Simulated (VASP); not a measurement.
# TlIn (R-3m) in VASP: a series of runs

The runs below take TlIn through single point, with PBEsol.

Everything below comes from runs of VASP 6.6.1. Logs are shortened: lines on timing, memory, paths and dates and some standing lists are left out, and cuts for length are marked.

## Step 1: The cell of the first run

It takes space group R-3m (No. 166, trigonal). Conventional cell: a = 3.497 Å, b = 3.497 Å, c = 15.971 Å, α = 90.00°, β = 90.00°, γ = 120.00°. Within 4.4 Å of Tl (site symmetry -3m) lie 6 In at 3.34 Å and 6 Tl at 3.50 Å. In (site symmetry -3m) has 6 Tl at 3.34 Å and 6 In at 3.50 Å within 4.4 Å.

## Step 2: Single point, PBEsol (biaxial strain in the a-b plane: +4.0 %, then relaxed in part)

The input, INCAR:

```
SYSTEM = TlIn
ALGO = Fast
EDIFF = 1E-7
ENCUT = 520
GGA = PS
ISIF = 2
ISMEAR = 0
LASPH = .TRUE.
LCHARG = .TRUE.
LELF = .TRUE.
LREAL = .FALSE.
LVHAR = .TRUE.
LWAVE = .FALSE.
NBANDS = 48
NELM = 80
PREC = Accurate
SIGMA = 0.1
```

The input, KPOINTS:

```
k-points
0
G
  12 12 2
  0 0 0
```

The input, POSCAR:

```
TlIn
1.0
    3.4965119886      0.0000000000      0.0000000000
   -1.7482559943      3.0280682068      0.0000000000
    0.0000000000      0.0000000000     15.9713262867
Tl In
3 3
Direct
    0.6666666667      0.3333333333      0.8333333333
    0.3333333333      0.6666666667      0.1666666667
    0.0000000000      0.0000000000      0.5000000000
    0.0000000000      0.0000000000      0.0000000000
    0.6666666667      0.3333333333      0.3333333333
    0.3333333333      0.6666666667      0.6666666667
```

Potentials or basis: VASP PAW PBE potentials, release 64 (Tl_d, In_d).

The run is started by

```bash
$ cat potpaw_PBE.64/Tl_d/POTCAR potpaw_PBE.64/In_d/POTCAR > POTCAR
$ mpirun -np 1 vasp_std > vasp.out
```

OUTCAR:

```text
SYSTEM = TlIn
   EDIFF = 1E-7
   ENCUT = 520
   GGA = PS
   ISIF = 2
   ISMEAR = 0
   LASPH = .TRUE.
   LREAL = .FALSE.
   NELM = 80
   PREC = Accurate

 ion  position               nearest neighbor table
   1  0.667  0.333  0.833-   6 3.34   6 3.34   6 3.34   4 3.34   4 3.34   4 3.34
   2  0.333  0.667  0.167-   5 3.34   5 3.34   5 3.34   4 3.34   4 3.34   4 3.34
   3  0.000  0.000  0.500-   5 3.34   6 3.34   5 3.34   6 3.34   5 3.34   6 3.34
   4  0.000  0.000  0.000-   1 3.34   2 3.34   1 3.34   2 3.34   1 3.34   2 3.34
   5  0.667  0.333  0.333-   2 3.34   2 3.34   2 3.34   3 3.34   3 3.34   3 3.34
   6  0.333  0.667  0.667-   1 3.34   1 3.34   1 3.34   3 3.34   3 3.34   3 3.34

  LATTYP: Found a hexagonal cell.
 ALAT       =     3.4965119886
 C/A-ratio  =     4.5677882240

  Lattice vectors:

 A1 = (   3.4965119886,   0.0000000000,   0.0000000000)
 A2 = (  -1.7482559943,   3.0280682068,   0.0000000000)
 A3 = (   0.0000000000,   0.0000000000,  15.9713262867)

Analysis of symmetry for initial positions (statically):
=====================================================================
 Subroutine PRICEL returns following result:

  LATTYP: Found a trigonal (rhomboedric) cell.
 ALAT       =     5.6936616975
 COS(alpha) =     0.8114368910

  Lattice vectors:

 A1 = (   1.7482559946,  -1.0093560691,  -5.3237754300)
 A2 = (  -1.7482559950,  -1.0093560685,  -5.3237754268)
 A3 = (   0.0000000003,   2.0187121377,  -5.3237754300)

   3 primitive cells build up your supercell.

 Routine SETGRP: Setting up the symmetry group for a
 hexagonal supercell.

 Subroutine GETGRP returns: Found 12 space group operations
 (whereof 12 operations were pure point group operations)
 out of a pool of 24 trial point group operations.

The static configuration has the point symmetry D_3d.

Analysis of symmetry for dynamics (positions and initial velocities):
=====================================================================
 Subroutine PRICEL returns following result:

  LATTYP: Found a trigonal (rhomboedric) cell.
 ALAT       =     5.6936616975
 COS(alpha) =     0.8114368910

  Lattice vectors:

 A1 = (   1.7482559946,  -1.0093560691,  -5.3237754300)
 A2 = (  -1.7482559950,  -1.0093560685,  -5.3237754268)
 A3 = (   0.0000000003,   2.0187121377,  -5.3237754300)

   3 primitive cells build up your supercell.

 Routine SETGRP: Setting up the symmetry group for a
 hexagonal supercell.

 Subroutine GETGRP returns: Found 12 space group operations
 (whereof 12 operations were pure point group operations)
 out of a pool of 24 trial point group operations.

The dynamic configuration has the point symmetry D_3d.

 Subroutine INISYM returns: Found 12 space group operations
 (whereof 12 operations are pure point group operations),
 and found     3 'primitive' translations

----------------------------------------------------------------------------------------

                                     Primitive cell

  volume of cell :      56.3664

  direct lattice vectors                    reciprocal lattice vectors
     1.748255995 -1.009356069 -5.323775430     0.285999305 -0.165121776 -0.062612208
    -1.748255995 -1.009356069 -5.323775427    -0.285999305 -0.165121776 -0.062612208
     0.000000000  2.018712138 -5.323775430     0.000000000  0.330243552 -0.062612208

  length of vectors
     5.693661698  5.693661695  5.693661697     0.336126601  0.336126601  0.336126601

  position of ions in fractional coordinates (direct lattice)
     0.500000000  0.500000000  0.500000000
     0.000000000  0.000000000  0.000000000

  ion indices of the primitive-cell ions
   primitive index   ion index
                 1           1
                 2           4

----------------------------------------------------------------------------------------

 KPOINTS: k-points

Automatic generation of k-mesh.
 Grid dimensions read from file:
 generate k-points for:   12   12    2

 Generating k-lattice:

  Cartesian coordinates                     Fractional coordinates (reciprocal lattice)
     0.023833275  0.013760148  0.000000000     0.083333333  0.000000000  0.000000000
     0.000000000  0.027520296  0.000000000     0.000000000  0.083333333  0.000000000
     0.000000000  0.000000000  0.031306104     0.000000000  0.000000000  0.500000000

  Length of vectors
     0.027520296  0.027520296  0.031306104

  Shift w.r.t. Gamma in fractional coordinates (k-lattice)
     0.000000000  0.000000000  0.000000000

 Subroutine IBZKPT returns following result:
 ===========================================

 Found     38 irreducible k-points:

 Following reciprocal coordinates:
            Coordinates               Weight
  0.000000  0.000000  0.000000      1.000000
  0.083333 -0.000000  0.000000      6.000000
  0.166667 -0.000000  0.000000      6.000000
  0.250000 -0.000000  0.000000      6.000000
  0.333333 -0.000000  0.000000      6.000000
  0.416667 -0.000000  0.000000      6.000000
[... 16 lines left out ...]
  0.250000 -0.000000  0.500000      6.000000
  0.333333 -0.000000  0.500000      6.000000
 [... further k-points ...]
   k-points           NKPTS =     38   k-points in BZ     NKDIM =     38   number of bands    NBANDS=     48
   number of dos      NEDOS =    301   number of ions     NIONS =      6
   total plane-waves  NPLWV =  94080
   dimension x,y,z NGX =    28 NGY =   28 NGZ =  120
   dimension x,y,z NGXF=    56 NGYF=   56 NGZF=  240
   ions per type =               3   3
   NGX,Y,Z   is equivalent  to a cutoff of  13.31, 13.31, 12.49 a.u.
   NGXF,Y,Z  is equivalent  to a cutoff of  26.63, 26.63, 24.98 a.u.
 SYSTEM =  TlIn
   PREC   = accura    normal or accurate (medium, high low for compatibility)
   ISTART =      0    job   : 0-new  1-cont  2-samecut
   ICHARG =      2    charge: 1-file 2-atom 10-const
   ISPIN  =      1    spin polarized calculation?
   LNONCOLLINEAR =      F non collinear calculations
   LSORBIT =      F    spin-orbit coupling
   LASPH  =      T    aspherical Exc in radial PAW
   ENCUT  =  520.0 eV  38.22 Ry    6.18 a.u.   6.50  6.50 29.70*2*pi/ulx,y,z
   NELM   =     80;   NELMIN=  2; NELMDL= -5     # of ELM steps
   EDIFF  = 0.1E-06   stopping-criterion for ELM
   LREAL  =      F    real-space projection
   EDIFFG = 0.1E-05   stopping-criterion for IOM
   NSW    =      0    number of steps for IOM
   IBRION =     -1    ionic relax: 0-MD 1-quasi-New 2-CG
   NFREE  =      0    steps in history (QN), initial steepest desc. (CG)
   ISIF   =      2    stress and relaxation
   ISYM   =      2    0-nonsym 1-usesym 2-fastsym
   POTIM  = 0.5000    time-step for ionic-motion
   TEBEG  =    0.0;   TEEND  =   0.0 temperature during run
   PSTRESS=    0.0 pullay stress
   NELECT =      78.0000    total number of electrons
   NUPDOWN=      -1.0000    fix difference up-down
   EMIN   =  10.00;   EMAX   =-10.00  energy-range for DOS
   EFERMI =   0.00;   METHOD = LEGACY
   ISMEAR =     0;   SIGMA  =   0.10  broadening in eV -4-tet -1-fermi 0-gaus
   EFERMI_NEDOS =   21; number of points for ismear=-14 and -15
   IALGO  =     68    algorithm
   IMIX   =      4    mixing-type and parameters
     AMIX     =   0.40;   BMIX     =  1.00
     AMIX_MAG =   1.60;   BMIX_MAG =  1.00
  volume/ion in A,a.u.               =      28.18       190.19
  Fermi-wavevector in a.u.,A,eV,Ry     =   1.264909  2.390331 21.769237  1.599994
  Thomas-Fermi vector in A             =   2.398189
   LORBIT       =      0    0 simple, 1 ext, 2 COOP (PROOUT), +10 PAW based schemes
   GGA     = PS    functional components
   LHFCALC =     F    Hartree Fock is set to
   AEXX    =    0.0000 exact exchange contribution
   IVDW    =     0    specifies the selected vdW correction
   LEPSILON=     F    determine dielectric tensor
   LRPA    =     F    only Hartree local field effects (RPA)
 non-spin polarized calculation
 RMM-DIIS sequential band-by-band and
 Gauss-broadening in eV      SIGMA  =   0.10
  energy-cutoff  :      520.00
  volume of cell :      169.10
 maximum number of plane-waves:      4619
 NGX is ok and might be reduce to    28
   NGX = 13   NGY = 13   NGZ = 59

 number of electron      78.0000024 magnetization

 Free energy of the ion-electron system (eV)
  ---------------------------------------------------
  ext. energy  EPLUGINS =         0.00000000
  ---------------------------------------------------
  free energy    TOTEN  =       -16.68352206 eV

  energy without entropy =      -16.66433129  energy(sigma->0) =      -16.67392668

 E-fermi :   6.4928     XC(G=0): -10.2448

 val. band max:        6.4922194945   @ k =   0.2500  -0.0000   0.5000
 cond. band min:       6.4959822172   @ k =   0.3333   0.3333   0.0000
 fundamental gap:      0.0037627227
 Fermi energy:         6.4928419666

 k-point     1 :       0.0000    0.0000    0.0000
  band No.  band energies     occupation
      1      -7.9628      2.00000
      2      -7.9532      2.00000
      3      -7.9532      2.00000
      4      -7.9126      2.00000
      5      -7.9126      2.00000
      6      -7.9097      2.00000
[... 40 lines left out ...]
     47      14.2230      0.00000
     48      15.3300      0.00000

 k-point     2 :       0.0833   -0.0000    0.0000
  band No.  band energies     occupation
      1      -7.9546      2.00000
      2      -7.9464      2.00000
      3      -7.9461      2.00000
      4      -7.9146      2.00000
      5      -7.9121      2.00000
      6      -7.9118      2.00000
[... 40 lines left out ...]
     47      14.0929      0.00000
     48      14.1207      0.00000

 k-point     3 :       0.1667   -0.0000    0.0000
  band No.  band energies     occupation
      1      -7.9477      2.00000
      2      -7.9456      2.00000
      3      -7.9442      2.00000
      4      -7.9057      2.00000
      5      -7.9030      2.00000
      6      -7.8996      2.00000
[... 40 lines left out ...]
     47      12.9998      0.00000
     48      13.2387      0.00000

 k-point     4 :       0.2500   -0.0000    0.0000
  band No.  band energies     occupation
      1      -7.9632      2.00000
      2      -7.9629      2.00000
      3      -7.9620      2.00000
      4      -7.8810      2.00000
      5      -7.8748      2.00000
      6      -7.8731      2.00000
[... 958 lines left out ...]
     47      13.2908      0.00000
     48      13.4046      0.00000

 k-point    23 :       0.2500   -0.0000    0.5000
  band No.  band energies     occupation
      1      -7.9635      2.00000
      2      -7.9624      2.00000
      3      -7.9623      2.00000
      4      -7.8803      2.00000
      5      -7.8776      2.00000
      6      -7.8696      2.00000
[... 40 lines left out ...]
     47      11.7297      0.00000
     48      12.2582      0.00000

 k-point    24 :       0.3333   -0.0000    0.5000
  band No.  band energies     occupation
      1      -7.9858      2.00000
      2      -7.9834      2.00000
      3      -7.9810      2.00000
      4      -7.9118      2.00000
      5      -7.9070      2.00000
      6      -7.8976      2.00000
[... 40 lines left out ...]
     47      11.9520      0.00000
     48      12.1227      0.00000

 [... further k-points ...]

------------------------ aborting loop because EDIFF is reached ----------------------------------------

  FORCE on cell =-STRESS in cart. coord.  units (eV):
  Direction    XX          YY          ZZ          XY          YZ          ZX
  --------------------------------------------------------------------------------------
  -------------------------------------------------------------------------------------
  Total       -2.2353975     -2.2353975     -0.0588747     -0.0000000     -0.0000000      0.0000000
  in kB      -21.1798889    -21.1798889     -0.5578247     -0.0000000     -0.0000000      0.0000000
  external PRESSURE =     -14.3058675 kB  Pullay stress =       0.0000000 kB

 VOLUME and BASIS-vectors are now :
 -----------------------------------------------------------------------------
  energy-cutoff  :      520.00
  volume of cell :      169.10
      direct lattice vectors                 reciprocal lattice vectors
     3.496511989  0.000000000  0.000000000     0.285999305  0.165121776  0.000000000
    -1.748255994  3.028068207  0.000000000     0.000000000  0.330243552  0.000000000
     0.000000000  0.000000000 15.971326287     0.000000000  0.000000000  0.062612208

 POSITION                                       TOTAL-FORCE (eV/Angst)
 -----------------------------------------------------------------------------------
      1.74826      1.00936     13.30944         0.000000     -0.000000      0.000000
     -0.00000      2.01871      2.66189         0.000000      0.000000     -0.000000
      0.00000      0.00000      7.98566        -0.000000      0.000000     -0.000000
      0.00000      0.00000      0.00000        -0.000000      0.000000     -0.000000
      1.74826      1.00936      5.32378        -0.000000      0.000000      0.000000
     -0.00000      2.01871     10.64755         0.000000      0.000000     -0.000000
 -----------------------------------------------------------------------------------
    total drift:                               -0.000000      0.000000      0.000000

  FREE ENERGIE OF THE ION-ELECTRON SYSTEM (eV)
  ---------------------------------------------------
  free  energy   TOTEN  =       -16.6835220607 eV

  energy  without entropy=      -16.6643312908  energy(sigma->0) =      -16.67392668
```

Wall time 12 min (1 thread of Intel Xeon Platinum 8259CL at 2.50GHz (Skylake/Cascade Lake), shared host); peak memory 0.46 GiB.

What came out:

```yaml
Free_energy: -16.6835 eV
Pressure: -1.4 GPa
Band_gap_on_the_k_mesh: zero (bands 39 and 40 overlap by 5.62 eV)
```

Levels at points of the mesh, in eV from the Fermi level:
```tsv
k point	band 35	band 36	band 37	band 38	band 39	band 40	band 41	band 42	band 43	band 44
(0.00, 0.00, 0.00)	-6.77	-3.98	-2.74	1.37	1.37	7.02	7.02	7.28	7.28	7.73
(0.50, 0.00, 0.00)	-4.21	-3.07	-2.60	-1.90	-1.63	-1.63	0.50	0.50	2.27	2.27
(0.00, 0.00, 0.50)	-5.32	-5.32	-1.08	-1.08	3.98	4.22	7.40	7.40	7.40	7.40
(0.50, 0.00, 0.50)	-3.46	-3.46	-2.63	-2.63	-0.79	-0.79	-0.40	-0.19	3.34	3.42
```

Caveat: the cell differs from its parent crystal (biaxial strain in the a-b plane: +4.0 %, then relaxed in part); the PAW data sets were made with another functional, which shifts forces and pressure a little; spin-orbit coupling is left out, which moves the levels of the heavy elements.

[end of part 1 of 2]
